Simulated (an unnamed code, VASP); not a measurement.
## Cross-check of Zn (Zinc) between VASP and the unnamed code

Wanted: the spread between two codes on one cell, functional and k mesh. The structure shown is the end of the unnamed-code relaxation below.

Main program and level: unnamed code; plane waves, with VASP 6.6.1 beside it; PBEsol.

### 1. The structure

It takes space group P6_3/mmc (No. 194, hexagonal). Conventional cell: a = 2.619 Å, b = 2.619 Å, c = 4.710 Å, α = 90.00°, β = 90.00°, γ = 120.00°. Nearest to Zn lie 12 Zn at 2.62 to 2.80 Å.

Coordinates:

```cif
data_structure
_symmetry_space_group_name_H-M 'P6_3/mmc'
_symmetry_Int_Tables_number 194
_cell_length_a 2.6192
_cell_length_b 2.6192
_cell_length_c 4.7096
_cell_angle_alpha 90.000
_cell_angle_beta 90.000
_cell_angle_gamma 120.000
_cell_volume 27.98
loop_
_atom_site_label
_atom_site_type_symbol
_atom_site_symmetry_multiplicity
_atom_site_Wyckoff_symbol
_atom_site_fract_x
_atom_site_fract_y
_atom_site_fract_z
_atom_site_occupancy
Zn1 Zn 2 c 0.33333 0.66667 0.25000 1
```

### 2. The unnamed code: relaxation, PBEsol

The unnamed code runs on its PAW soft_1 files.

This run makes the geometry at which the two programs are then compared.

Contents of input.yaml:

```yaml
crystal:
  lattice:
    - [2.6125844999, 0.0, 0.0]
    - [-1.3062922499, 2.2625645464, 0.0]
    - [0.0, 0.0, 4.7095979309]
  atoms:
    - { symbol: Zn, position: [0.333333332, 0.666666668, 0.25] }
    - { symbol: Zn, position: [0.666666668, 0.333333332, 0.75] }
kpoints:
  mp_grid: { grid: [18, 18, 8] }
hamiltonian:
  xc: pbesol
  pseudopotentials: { kind: paw, paw: { folder: soft_1 }, xc_functional: pbe }
scf:
  occupations: { method: methfessel_paxton, width: 0.2 }
output:
  forces: true
  stress: true
  eigenvalues: true
relax:
  adjacent_minimum: "off"
  f_tol: 0.001
  max_steps: 60
  cell: { stress_tol: 0.01, fix: [c, angles] }
```

Launch:

```bash
$ dft run input.yaml --threads 4 --pin off --max-ram 10240MiB --backend cpu --events-out ev --progress --plain --runs-dir out
```

Numbers of over 12 decimals in the logs are rounded to 6 here.

The program printed:

```text
Warning: crystal.symmetry: narrowed to the stabiliser of the fixed cell quantities (relax.cell.fix) — unitary ops 24 → 8. The narrowing is safe, since a smaller group never makes results wrong: the run goes on under it, on as many k-points as the starting group would need, or more. Excluded: 16 operations that would move a fixed cell quantity at a test strain (relax.cell.fix fixes c, alpha, beta, gamma). The cell can leave their symmetry as it relaxes.
Engine: dft, aarch64-unknown-linux-gnu
Pseudopotentials: kind: paw
Pseudopotential: Zn, paw, valence charge 12, recommended cutoff 420 eV (normal), soft_1/Zn.paw
Functional definition: PBEsol
  exchange = pbesol_x
  correlation = pbesol_c
Crystal: 2 atoms, lattice volume = 27.839 Å³
Basis set: ecut = 420 eV, 549 PW (Γ), exchange–correlation on 36×36×64 points (8 copies of the dense FFT grid, shifted against one another)
Bands: 16, of which v1, the nominal top of the filled ones, is band 12 counted from 1 (11 counted from 0)
Symmetry: 8 space group operations
k-points: 455 of 2592
Non-local potential: Zn, projectors of the file, l = 0: 2, l = 1: 2, l = 2: 3, l = 3: 1
PAW form: soft (Blöchl's): semilocal exchange-correlation on the pseudo side does not see the compensation charge
PAW frozen core: Zn, regenerated for the run's functional, and the local potential with it (the file was generated under x = pbe(κ = 0.804, μ = 0.219515), c = pbe(β = 0.066725))
PAW one-centre angular grid: Zn, 590 points (default); XC on 64 Gauss nodes
Initial density: superposition of atomic densities (chi_scale 0.1, normalization cell)
Initial wavefunctions: pseudopotential atomic-orbital guess
Functional: x = pbesol(κ = 0.804, μ = 0.123457), c = pbesol(β = 0.046)
SCF iter   1: F=—  HF=-6562.127541 eV  |F-HF|=—  |Δ(HF+E_count)|=         —  Δρ=7.10e-2  dr2=1.05e0  ethr=3.10e-3  ⟨swp⟩=5.7  Hψ=43014  notcnv=0
preconditioner: auto → none  [metal: Δε(μ)=0.065 eV  Ē_g=12.852 eV  σ=0.200 eV  W_gap=0.27  n_scr=2 (ndim 8)  ℏωp=34.5 eV  f_vac=0.000  D(μ)=0.43/eV (n_scr^D=2)  sad-step TF]
SCF iter   2: F=—  HF=-6561.865896 eV  |F-HF|=—  |Δ(HF+E_count)|=   2.62e-1  S|Δr|=    0.00e0  Δρ=2.51e-2  dr2=8.26e-2  ethr=3.10e-3  ⟨swp⟩=2.0  Hψ=17984  notcnv=0  defer=7
SCF iter   3: F=—  HF=-6561.811401 eV  |F-HF|=—  |Δ(HF+E_count)|=   5.45e-2  S|Δr|=    0.00e0  Δρ=1.12e-2  dr2=2.44e-2  ethr=3.44e-4  ⟨swp⟩=2.0  Hψ=16825  notcnv=0  defer=7
SCF iter   4: F=—  HF=-6561.809149 eV  |F-HF|=—  |Δ(HF+E_count)|=   2.25e-3  S|Δr|=    0.00e0  Δρ=5.39e-3  dr2=2.40e-3  ethr=1.02e-4  ⟨swp⟩=2.1  Hψ=11832  notcnv=0  defer=7
SCF iter   5: F=—  HF=-6561.810169 eV  |F-HF|=—  |Δ(HF+E_count)|=   1.02e-3  S|Δr|=    0.00e0  Δρ=6.21e-4  dr2=3.16e-5  ethr=9.99e-6  ⟨swp⟩=2.0  Hψ=12676  notcnv=0  defer=7
SCF iter   6: F=—  HF=-6561.810181 eV  |F-HF|=—  |Δ(HF+E_count)|=   1.27e-5  S|Δr|=    0.00e0  Δρ=5.48e-5  dr2=2.91e-7  ethr=1.32e-7  ⟨swp⟩=2.0  Hψ=12712  notcnv=0  defer=7
SCF iter   7: F=-6561.810181 eV  HF=-6561.810181 eV  |F-HF|=3.17e-10  |Δ(HF+E_count)|=   4.71e-8  S|Δr|=    0.00e0  Δρ=2.45e-6  dr2=8.25e-10  ethr=4.17e-10  ⟨swp⟩=6.8  Hψ=37472  notcnv=0
SCF 1 converged in 7 iterations: F = -6561.810181 eV  dr2 = 8.25e-10
  greatest PAW one-centre occupation: 0.980 electrons in one spin orbital (limit 2), on the Zn atom at site 1 (counted from 0), in its partial waves of l = 2
relax step   1: F+E_penalty+E_count = -6561.81018139 eV  Δ(F+E_penalty+E_count) = +0.000e0 eV  max|allowed force component| = 6.167e-8 eV/Å  Δτ_max = 0.0000 Å  P = +1.198 GPa  Ω = 27.839 Å³  fix = [c, alpha, beta, gamma]  reactions: c +2.315 GPa; gamma +0.000 GPa/rad  (7 SCF iters, dr2 threshold 1.00e-7 eV, accepted)
[...]
relax step   2: F+E_penalty+E_count = -6561.81034427 eV  Δ(F+E_penalty+E_count) = -1.629e-4 eV  max|allowed force component| = 3.407e-8 eV/Å  Δτ_max = 0.0000 Å  P = +0.910 GPa  Ω = 27.914 Å³  energy of the carried Pulay correction = -5.630e-5 eV  fix = [c, alpha, beta, gamma]  reactions: c +2.128 GPa; gamma -0.000 GPa/rad  (4 SCF iters, dr2 threshold 2.00e-7 eV, accepted)
[...]
relax step   3: F+E_penalty+E_count = -6561.81035795 eV  Δ(F+E_penalty+E_count) = -1.368e-5 eV  max|allowed force component| = 2.940e-8 eV/Å  Δτ_max = 0.0000 Å  P = +0.658 GPa  Ω = 27.980 Å³  energy of the carried Pulay correction = -1.062e-4 eV  fix = [c, alpha, beta, gamma]  reactions: c +1.962 GPa; gamma +0.000 GPa/rad  (4 SCF iters, dr2 threshold 2.00e-7 eV, accepted)
[...]
relax step   4: F+E_penalty+E_count = -6561.81046384 eV  Δ(F+E_penalty+E_count) = -1.059e-4 eV  max|allowed force component| = 2.981e-8 eV/Å  Δτ_max = 0.0000 Å  P = +0.657 GPa  Ω = 27.980 Å³  fix = [c, alpha, beta, gamma]  reactions: c +1.962 GPa; gamma +0.000 GPa/rad  stress off target by 4.02e-3 GPa on what of the cell is left free  SCF on the basis re-selected at this cell (its energy is not comparable with the rows above)  (5 SCF iters)
basis re-selected at this cell: Δ(F+E_penalty+E_count) = -1.059e-4 eV, ΔP = -0.001 GPa vs the last step (what re-selecting the basis moved, of the pressure what is left beyond the Pulay correction that the steps carried, after the strain that the cell walked since its last selection, with what the two solves' SCF thresholds leave and, on support functions, any second-order correction that the steps lacked; it is no m [...]
SCF converged after 5 iterations
Stability not checked: this state was not tested for a lower state beside it, because cold or Methfessel-Paxton smearing, or corrected tetrahedra, fill the levels in a way that the test cannot read (fill_not_monotonic; see scf.lower_state_search)
Free energy (F): -6561.810464 eV
Harris-Foulkes:  -6561.810464 eV  (|F-HF|=9.09e-13)
Internal energy: -6561.810606 eV  (E = F + TS)
E sigma→0 (E₀):  -6561.810499 eV
Entropy (-TS):   0.000142 eV (0.071 meV/atom)
Fermi energy:    12.215027 eV
--- Per-component energies (eV) ---
  E_band       = 118.504483
  E_kinetic    = 297.140836
  E_local      = -3405.269724  (includes V_loc(G=0)·N_el)
  E_nonlocal   = 1635.032903
  E_hartree    = 1264.317649
  E_xc         = -157.202297
  E_vxc        = -104.935070  (∫ρ·V_xc dr)
  E_paw        = -3715.534115  (= ΣΔE_a)
  E_vpaw       = -832.099294  (= ΣTr[D̂ρ^β])
  E_aug_tail   = -0.000498  (compensation charges beyond the density's cutoff)
  E_ewald      = -2481.890073
  E_core_change = 1.594712  (= ΣΔE_core)
  E_smearing   = 0.000142  (= −TS)
  E_closure    = -0.000000  (closes the sum)
  Σ components = -6561.810464   (vs F -6561.810464, Δ=0.00e0)
--- Forces (eV/Å), atoms counted from 1 ---
  atom   1  Zn     0.00000003    -0.00000002     0.00000000
  atom   2  Zn    -0.00000003     0.00000002    -0.00000000
  max |Σ_I F_I| component: 2.78e-17 eV/Å
--- Stress (GPa, compression-positive) ---
        0.004024      -0.000000      -0.000000
       -0.000000       0.004024       0.000000
       -0.000000       0.000000       1.961816
  P = ⅓ Tr σ = 0.6566 GPa (6.566 kbar)
--- Band table (eV; the first three rows and the last of 455) ---
  k-point 0: bands = [... 8 lower, 4.6726, 4.9574, 4.9574, 8.1930, 9.5538, 27.5269, 29.8515, 29.8515]
  k-point 1: bands = [... 8 lower, 4.6892, 4.9506, 4.9506, 7.0973, 10.8778, 25.7180, 29.9592, 29.9592]
  k-point 2: bands = [... 8 lower, 4.7325, 4.9299, 4.9299, 5.7781, 12.9016, 22.9583, 30.2740, 30.2740]
  k-point 454: bands = [... 8 lower, 5.1412, 5.1412, 9.9171, 9.9171, 12.3156, 12.3156, 23.1837, 23.1837]
--- Relaxed structure (3 steps of the walk, 3 accepted, 1 SCFs on fresh bases) ---
  F+E_penalty+E_count = -6561.81046384 eV   max|allowed force component| = 2.981e-8 eV/Å   (the final SCF, on the basis selected at the relaxed cell)
  cell:  # Å, volume = 27.9804 Å³
    - [2.619207, -2.8940697568515882e-11, 0]
    - [-1.309603, 2.268299, 0]
    - [0, 0, 4.7095979309]
  atoms:
    - { symbol: Zn, position: [0.333333, 0.666667, 0.25] }
    - { symbol: Zn, position: [0.666667, 0.333333, 0.750000] }
```

Elapsed: 9.3 s, on 4 threads of Arm Neoverse V2, shared host; peak memory 0.48 GiB.

In the SCF lines HF is the Harris–Foulkes energy and dr2 the Hartree energy of the density residual, in eV; the loop may stop once dr2 is under the threshold and the program's other checks hold. Hψ counts applications of the Hamiltonian.

### 3. VASP: single point, PBEsol, pair 1

The same cell, functional, mesh and smearing now go to VASP, with its own data sets.

Lines of VASP's logs that name or quote its potential files are left out.

Contents of INCAR:

```
SYSTEM = Zn
PREC = Accurate
ENCUT = 500
EDIFF = 1E-06
NELM = 120
ISMEAR = 1
SIGMA = 0.2
LREAL = .FALSE.
ALGO = Normal
GGA = PS
NBANDS = 18
LORBIT = 11
LWAVE = .FALSE.
LCHARG = .FALSE.
ISIF = 2
LASPH = .TRUE.
GGA_COMPAT = .FALSE.
KPAR = 2
```

Contents of POSCAR:

```
Zn
1.0
    2.6192066433      0.0000000000      0.0000000000
   -1.3096033216      2.2682994909      0.0000000000
    0.0000000000      0.0000000000      4.7095979309
Zn
2
Direct
    0.3333333466      0.6666666800      0.2500000000
    0.6666666800      0.3333333466      0.7500000000
```

Contents of KPOINTS:

```
Automatic mesh
0
Gamma
18 18 8
0 0 0
```

The projector-augmented-wave data sets are Zn (PBE family, release 64).

Launch:

```bash
$ mpirun -np 2 vasp_std
```

The program printed:

```text
[banner, memory and clock lines left out]
running    2 mpi-ranks, on    1 nodes
 distrk:  each k-point on    1 cores,    2 groups
 distr:  one band on    1 cores,    1 groups

 POSCAR found type information on POSCAR Zn
 POSCAR found :  1 types and       2 ions
|                                                                             |
|               ----> ADVICE to this user running VASP <----                  |
|                                                                             |
|     You enforced a specific xc type in the INCAR file but a different       |
|     [... a line on the potential file left out ...]
|     I HOPE YOU KNOW WHAT YOU ARE DOING!                                     |
|                                                                             |

 LDA part: xc-table for (Slater+PW92), standard interpolation
 POSCAR, INCAR and KPOINTS ok, starting setup
 FFT: planning ... GRIDC
 FFT: planning ... GRID_SOFT
 FFT: planning ... GRID
 WAVECAR not read
 entering main loop
       N       E                     dE             d eps       ncg     rms          rms(c)
DAV:   1     0.103603139590E+03    0.10360E+03   -0.12264E+04  6940   0.210E+03
DAV:   2     0.459631130038E+00   -0.10314E+03   -0.10019E+03  6680   0.292E+02
DAV:   3    -0.348739305495E+01   -0.39470E+01   -0.39317E+01  7500   0.656E+01
DAV:   4    -0.350693781687E+01   -0.19545E-01   -0.19539E-01  7426   0.462E+00
DAV:   5    -0.350696181923E+01   -0.24002E-04   -0.24002E-04  7138   0.145E-01    0.494E+00
DAV:   6    -0.318953289952E+01    0.31743E+00   -0.13288E+00  7158   0.255E+01    0.349E+00
DAV:   7    -0.317360167313E+01    0.15931E-01   -0.47545E-02  8540   0.391E+00    0.181E+00
DAV:   8    -0.316585485693E+01    0.77468E-02   -0.20342E-03  9010   0.688E-01    0.561E-02
DAV:   9    -0.316580815880E+01    0.46698E-04   -0.22717E-04  9160   0.216E-01    0.316E-02
DAV:  10    -0.316581267148E+01   -0.45127E-05   -0.21913E-05  6894   0.423E-02    0.300E-03
DAV:  11    -0.316581252641E+01    0.14507E-06   -0.47302E-07  3786   0.110E-02
   1 F= -.31658125E+01 E0= -.31658561E+01  d E =0.130587E-03
```

Parts of OUTCAR (step 3):

```text
ion  position               nearest neighbor table
   1  0.333  0.667  0.250-   2 2.80   2 2.80   2 2.80   2 2.80   2 2.80   2 2.80
   2  0.667  0.333  0.750-   1 2.80   1 2.80   1 2.80   1 2.80   1 2.80   1 2.80

  LATTYP: Found a hexagonal cell.
 ALAT       =     2.6192066433
 C/A-ratio  =     1.7981009413

 Subroutine GETGRP returns: Found 24 space group operations
 (whereof 12 operations were pure point group operations)

The static configuration has the point symmetry D_3d.
 The point group associated with its full space group is D_6h.

 Found    185 irreducible k-points:

   k-points           NKPTS =    185   k-points in BZ     NKDIM =    185   number of bands    NBANDS=     18

   dimension x,y,z NGX =    20 NGY =   20 NGZ =   36
   dimension x,y,z NGXF=    40 NGYF=   40 NGZF=   72

   ENCUT  =  500.0 eV  36.75 Ry    6.06 a.u.   4.78  4.78  8.59*2*pi/ulx,y,z

   NELECT =      24.0000    total number of electrons

 k-points in reciprocal lattice and weights: Automatic mesh
   0.00000000  0.00000000  0.00000000       0.000
   0.05555556  0.00000000  0.00000000       0.002
   0.11111111  0.00000000  0.00000000       0.002
   0.16666667 -0.00000000  0.00000000       0.002
   0.22222222 -0.00000000  0.00000000       0.002
   0.27777778 -0.00000000  0.00000000       0.002
   0.33333333  0.00000000  0.00000000       0.002
   0.38888889 -0.00000000  0.00000000       0.002
   0.44444444 -0.00000000  0.00000000       0.002
[...]
0.33333333  0.27777778  0.50000000       0.005
   0.33333333  0.33333333  0.50000000       0.001

 average (electrostatic) potential at core
       1 -36.3067       2 -36.3067

 E-fermi :   3.6553

 k-point     1 :       0.0000    0.0000    0.0000
  band No.  band energies     occupation
    ...
      9      -3.9104      2.00000
     10      -3.6268      2.00000
     11      -3.6267      2.00000
     12      -0.3633      2.00000
     13       0.9807      2.00000
     14      19.0986      0.00000
     15      21.3898      0.00000
     16      21.3898      0.00000
     17      22.3954      0.00000
     18      23.1161      0.00000

 k-point     2 :       0.0556    0.0000    0.0000
  band No.  band energies     occupation
    ...
      9      -3.9208      2.00000
     10      -3.6930      2.00000
     11      -3.6246      2.00000
     12      -0.1981      2.00000
     13       1.0277      2.00000
     14      19.2027      0.00000
     15      19.5660      0.00000
     16      20.4306      0.00000
     17      21.7316      0.00000
     18      22.9861      0.00000

 k-point     3 :       0.1111    0.0000    0.0000
  band No.  band energies     occupation
    ...
      9      -3.9495      2.00000
     10      -3.8358      2.00000
     11      -3.6198      2.00000
     12       0.2594      2.00000
     13       1.1750      2.00000
     14      16.8411      0.00000
     15      19.0424      0.00000
     16      19.4970      0.00000
     17      20.9700      0.00000
     18      22.4263      0.00000

  Total        0.1033058      0.1033058      0.4084874      0.0000000      0.0000000      0.0000000
  in kB        5.9153621      5.9153621     23.3902706      0.0000000      0.0000000      0.0000000
  external PRESSURE =      11.7403316 kB  Pullay stress =       0.0000000 kB

  energy-cutoff  :      500.00
  volume of cell :       27.98
      direct lattice vectors                 reciprocal lattice vectors
     2.619206643  0.000000000  0.000000000     0.381795000  0.220429446  0.000000000
    -1.309603322  2.268299491  0.000000000     0.000000000  0.440858892  0.000000000
     0.000000000  0.000000000  4.709597931     0.000000000  0.000000000  0.212332351

 POSITION                                       TOTAL-FORCE (eV/Angst)
 -----------------------------------------------------------------------------------
      0.00000      1.51220      1.17740        -0.000000     -0.000000      0.000000
      1.30960      0.75610      3.53220         0.000000      0.000000      0.000000
 -----------------------------------------------------------------------------------
    total drift:                               -0.000002     -0.000003     -0.000000

  FREE ENERGIE OF THE ION-ELECTRON SYSTEM (eV)
  ---------------------------------------------------
  free  energy   TOTEN  =        -3.1658125264 eV

  energy  without entropy=       -3.1659431138  energy(sigma->0) =       -3.16585606

 total charge
# of ion       s       p       d       tot
------------------------------------------
    1        0.602   0.505   9.725  10.832
    2        0.602   0.505   9.725  10.832
--------------------------------------------------
tot          1.203   1.010  19.450  21.663

[... 3 further parts left out ...]
```

The run ends at a pressure of 1.17 GPa.

### 4. Comparison

Known differences besides the potentials themselves: the cutoff is 420 eV in the unnamed code and 500 eV in VASP; the unnamed code makes its cores anew for this functional, VASP keeps those of its PBE data sets; the unnamed code's pressure holds a Pulay correction, VASP's none. Total energies have different zeros and are not compared.

Compared:

```csv
quantity,unnamed code,VASP,difference
pressure (GPa),0.66,1.17,-0.52
```

### 5. The unnamed code: relaxation, PBEsol

This run makes the geometry at which the two programs are then compared. The cell compared in this pair holds 28.27 Å³, against 27.98 Å³ for the pair before.

The structure compared here is the end of the unnamed-code relaxation.

input.yaml, the sections that differ from step 2:

```yaml
crystal:
  lattice:
    - [2.5974554582, 0.0, 0.0]
    - [-1.2987277291, 2.249462412, 0.0]
    - [0.0, 0.0, 4.8077145545]
  atoms:
    - { symbol: Zn, position: [0.3333333285, 0.6666666715, 0.25] }
    - { symbol: Zn, position: [0.6666666715, 0.3333333285, 0.75] }
# kpoints, hamiltonian, scf, output, relax: as in step 2
```

Launch:

```bash
$ dft run input.yaml --threads 4 --pin off --max-ram 10240MiB --backend cpu --events-out ev --progress --plain --runs-dir out
```

The program printed:

```text
[...]
Crystal: 2 atoms, lattice volume = 28.091 Å³
Basis set: ecut = 420 eV, 563 PW (Γ), exchange–correlation on 36×36×72 points (8 copies of the dense FFT grid, shifted against one another)
Bands: 16, of which v1, the nominal top of the filled ones, is band 12 counted from 1 (11 counted from 0)
Symmetry: 8 space group operations
k-points: 455 of 2592
[...]
k-point 454: bands = [... 8 lower, 5.0069, 5.0069, 9.8258, 9.8258, 12.2200, 12.2200, 22.5720, 22.5720]
--- Relaxed structure (3 steps of the walk, 3 accepted, 1 SCFs on fresh bases) ---
[...]
cell:  # Å, volume = 28.2663 Å³
    - [2.605550, 7.121835320146763e-19, 0.0]
    - [-1.302775, 2.256473, 0.0]
    - [0.0, 0.0, 4.8077145545]
  atoms:
    - { symbol: Zn, position: [0.333333, 0.666667, 0.250000] }
    - { symbol: Zn, position: [0.666667, 0.333333, 0.750000] }
[key lines of the parts left out:]
SCF converged after 5 iterations
Free energy (F): -6561.814631 eV
Fermi energy:    12.100917 eV
P = ⅓ Tr σ = 0.1571 GPa (1.571 kbar)
```

Run time: 9.8 s. Hardware: 4 threads of Arm Neoverse V2, shared host; peak memory 0.49 GiB.

(Part 1 of 2 ends here.)

[Lines on the potential files, build, host, timing and source positions are cut from VASP's logs without a mark.]

[Logs are printed without paths, hosts, clocks, repeated set-up lines and the standing remarks that a program may print on its own settings, such as how far it seeks lower states.]

[Hosts, paths, dates, database ids (printed as entryN), source tags and the programs' standing remarks are cut or masked in the printed files.]

[VASP runs that did not converge can be left out without a line of their own.]
